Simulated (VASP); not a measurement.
KF (rock salt): the cohesive energy from VASP (plane waves, PAW) at several levels of theory. Atoms are spin-polarised in a large box without symmetry, with the spin fixed by Hund's rule, and may not be in the lowest state of each functional; no zero-point energy is added.

```json
[
 {"level": "LDA", "cohesive energy (eV/atom)": "4.27", "error against measurement": "+10.9 %"},
 {"level": "PBE", "cohesive energy (eV/atom)": "3.71", "error against measurement": "-3.6 %"},
 {"level": "PBEsol", "cohesive energy (eV/atom)": "3.85", "error against measurement": "-0.0 %"},
 {"level": "SCAN", "cohesive energy (eV/atom)": "3.77", "error against measurement": "-2.0 %"}
]
```

Measured: 3.85 eV/atom at 0 K (as given by Klaus Doll et al., Physical review. B, Condensed matter (1997), arXiv:cond-mat/9707218; zero-point energy (Debye) added).

The cell of the LDA run:

```cif
data_F4K4
_chemical_formula_sum 'K4 F4'
_space_group_name_H-M_alt 'Fm-3m'
_space_group_IT_number 225
_space_group_name_Hall '-F 4 2 3'
_cell_length_a 5.17906
_cell_length_b 5.17906
_cell_length_c 5.17906
_cell_angle_alpha 90.000
_cell_angle_beta 90.000
_cell_angle_gamma 90.000
loop_
_atom_site_label
_atom_site_type_symbol
_atom_site_symmetry_multiplicity
_atom_site_Wyckoff_symbol
_atom_site_fract_x
_atom_site_fract_y
_atom_site_fract_z
_atom_site_occupancy
K1 K 4 a 0.00000 0.00000 0.00000 1
F1 F 4 b 0.50000 0.50000 0.50000 1
```
(The calculation used a cell of 2 atoms; values per cell refer to that cell.)

Only levels that ran to the end are used. Left out are those held back, those with too coarse a band path, GW runs whose mesh misses a band edge, hybrids' fits of cells that aren't cubic and levels without matching references; a question may draw on a part of the rest.
